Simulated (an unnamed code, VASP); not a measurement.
# HfN: VASP beside the unnamed code, part 2 of 2

Aim: how closely do two programs agree when they are given the same cell, functional and k mesh? The cell is taken from a series of runs on this material, whose earlier steps may have relaxed, scaled, displaced or heated it; both programs get it as it stands.

VASP 6.6.1 and the unnamed code.

So far. Step 6 (VASP: single point, LDA, pair 2): The run ends at a pressure of 38.37 GPa. Step 7 (unnamed code: single point, LDA, pair 2): The run ends at a pressure of 39.74 GPa.

## 8. Comparison

What differs besides the data sets and the points named for the pairs above, as far as they apply: the data sets hold 31 valence electrons in the unnamed code (on its PAW soft_1 files) and 15 in VASP. Total energies have different zeros and are not compared.

Compared:

```tsv
quantity	unnamed code	VASP	difference
pressure (GPa)	39.74	38.37	+1.37
```

## 9. VASP: single point, LDA, pair 3

With cell and atoms fixed, the geometry can't cause a difference; cores, projectors, grids and the points listed under the comparison can. The cell compared in this pair holds 20.96 Å³, against 20.07 Å³ for the pair before.

The input, INCAR:

```
SYSTEM = HfN
PREC = Accurate
ENCUT = 600
EDIFF = 1E-06
NELM = 120
ISMEAR = 1
SIGMA = 0.2
LREAL = .FALSE.
ALGO = Normal
GGA = PW92
NBANDS = 13
LASPH = .TRUE.
LORBIT = 11
LWAVE = .FALSE.
LCHARG = .FALSE.
ISIF = 2
GGA_COMPAT = .FALSE.
```

The input, POSCAR:

```
HfN
1.0
    0.0000000000      2.1884632136      2.1884632136
    2.1884632136      0.0000000000      2.1884632136
    2.1884632136      2.1884632136      0.0000000000
N Hf
1 1
Direct
    0.5000000000      0.5000000000      0.5000000000
    0.0000000000      0.0000000000      0.0000000000
```

The input, KPOINTS:

```
Automatic mesh
0
Gamma
16 16 16
0 0 0
```

PAW data sets: N and Hf_pv (LDA family, release 64).

The run is started by

```console
$ mpirun -np 1 vasp_std
```

Numbers of over 12 decimals in the logs are rounded to 6 here.

Output:

```text
[... set-up lines as in an earlier step ...]
 entering main loop
       N       E                     dE             d eps       ncg     rms          rms(c)
DAV:   1     0.403499302214E+02    0.40350E+02   -0.87430E+03  3775   0.123E+03
DAV:   2    -0.248278427893E+02   -0.65178E+02   -0.61288E+02  4873   0.255E+02
DAV:   3    -0.268089024301E+02   -0.19811E+01   -0.19662E+01  4559   0.352E+01
DAV:   4    -0.268173409425E+02   -0.84385E-02   -0.84368E-02  4160   0.262E+00
[...]
DAV:  10    -0.238033301716E+02    0.25605E-03   -0.14072E-03  4485   0.348E-01    0.321E-01
DAV:  11    -0.238032981124E+02    0.32059E-04   -0.10665E-04  4343   0.102E-01    0.160E-02
DAV:  12    -0.238032982070E+02   -0.94594E-07   -0.63163E-06  4675   0.231E-02
   1 F= -.23803298E+02 E0= -.23803155E+02  d E =-.429310E-03
```

Hardware: 1 MPI rank of AMD EPYC 9R45 (Zen 5), shared host.

Parts of OUTCAR (step 9):

```text
  Total        2.5832209      2.5832209      2.5832209      0.0000000     -0.0000000      0.0000000
  in kB      197.4351055    197.4351055    197.4351055      0.0000000     -0.0000000      0.0000000
  external PRESSURE =     197.4351055 kB  Pullay stress =       0.0000000 kB

 POSITION                                       TOTAL-FORCE (eV/Angst)
 -----------------------------------------------------------------------------------
      2.18846      2.18846      2.18846        -0.000000     -0.000000     -0.000000
      0.00000      0.00000      0.00000         0.000000      0.000000      0.000000
 -----------------------------------------------------------------------------------
    total drift:                                0.000000      0.000000      0.000000

  FREE ENERGIE OF THE ION-ELECTRON SYSTEM (eV)
  ---------------------------------------------------
  free  energy   TOTEN  =       -23.8032982070 eV

  energy  without entropy=      -23.8028688967  energy(sigma->0) =      -23.80315510

[... 1 part as in an earlier step ...]

[... 2 further parts left out ...]
[key lines of the parts left out:]
E-fermi :   9.0765
```

The run ends at a pressure of 19.74 GPa.

## 10. The unnamed code: single point, LDA, pair 3

The same cell, functional (in two slightly different forms), mesh and smearing now go to the unnamed code, which takes its cutoff from its data sets.

The cell is taken from a series of runs on this material, whose earlier steps may have relaxed, scaled, displaced or heated it; both programs get it as it stands.

The input, input.yaml:

```yaml
crystal:
  lattice:
    - [0.0, 2.1884632136, 2.1884632136]
    - [2.1884632136, 0.0, 2.1884632136]
    - [2.1884632136, 2.1884632136, 0.0]
  atoms:
    - { symbol: "N", position: [0.5, 0.5, 0.5] }
    - { symbol: Hf, position: [0.0, 0.0, 0.0] }
kpoints:
  mp_grid: { grid: [16, 16, 16] }
hamiltonian:
  xc: lda
  pseudopotentials: { kind: paw, paw: { folder: soft_1 }, xc_functional: pbe }
scf:
  occupations: { method: methfessel_paxton, width: 0.2 }
output:
  forces: true
  stress: true
  eigenvalues: true
```

The run is started by

```console
$ dft run input.yaml --threads 4 --pin off --max-ram 10240MiB --backend cpu --events-out ev --progress --plain --runs-dir out
```

Output:

```text
[...]
Crystal: 2 atoms, lattice volume = 20.963 Å³
Basis set: ecut = 420 eV, 411 PW (Γ)
Bands: 20, of which v1, the nominal top of the filled ones, is band 16 counted from 1 (15 counted from 0)
Symmetry: 48 space group operations
[...]
k-points: 145 of 4096
[...]
--- Band table (eV; the first three rows and the last of 145) ---
  k-point 0: bands = [... 12 lower, 21.0862, 21.0862, 21.0862, 23.5318, 23.5318, 23.5318, 26.1258, 26.1258]
  k-point 1: bands = [... 12 lower, 20.6502, 20.7948, 20.7948, 23.6894, 23.6894, 23.6918, 26.4858, 26.4858]
  k-point 2: bands = [... 12 lower, 19.6824, 20.1385, 20.1385, 23.9723, 24.0933, 24.0933, 27.4054, 27.4054]
  k-point 144: bands = [... 12 lower, 17.5401, 18.4735, 18.4735, 25.2742, 25.2742, 30.2512, 30.5531, 31.0110]
[key lines of the parts left out:]
SCF converged after 8 iterations
Free energy (F): -15855.193489 eV
Fermi energy:    24.022239 eV
P = ⅓ Tr σ = 21.2945 GPa (212.945 kbar)
```

The job ended after 1.4 s (4 threads of AMD EPYC 7B13 (Zen 3), shared host; peak memory 0.41 GiB).

The run ends at a pressure of 21.29 GPa.

## 11. Side by side

What differs besides the data sets and the points named for the pairs above, as far as they apply: the data sets hold 31 valence electrons in the unnamed code (on its PAW soft_1 files) and 15 in VASP. Total energies have different zeros and are not compared.

The two programs side by side:

```tsv
quantity	unnamed code	VASP	difference
pressure (GPa)	21.29	19.74	+1.55
```

## 12. Results

```
difference in pressure (single point, LDA, pair 1) : 1.7 GPa
difference in pressure (single point, LDA, pair 2) : 1.4 GPa
difference in pressure (single point, LDA, pair 3) : 1.6 GPa
```

In words: The difference in pressure is 1.7 GPa (single point, LDA, pair 1), beyond the 1 GPa picked in this series as the mark of a large difference. The data sets hold unlike numbers of valence electrons (31 in the unnamed code and 15 in VASP), so part of the differences may come from the potentials. Single point, LDA, pair 1, VASP with the data sets N and Hf_sv: the difference in pressure goes from 1.7 to 1.1 GPa. What causes the difference of the single point, LDA, pair 3 pair stays open here. 5 further pairs of this series are not shown here. Such differences can come from data sets, numerical settings and the points named under the comparisons, not from the functional's error against experiment.

[Lines on the potential files, build, host, timing and source positions are cut from VASP's logs without a mark.]

[Logs are printed without paths, hosts, clocks, repeated set-up lines and the standing remarks that a program may print on its own settings, such as how far it seeks lower states.]

[Hosts, paths, dates, database ids (printed as entryN), source tags and the programs' standing remarks are cut or masked in the printed files.]

[VASP runs that did not converge can be left out without a line of their own.]
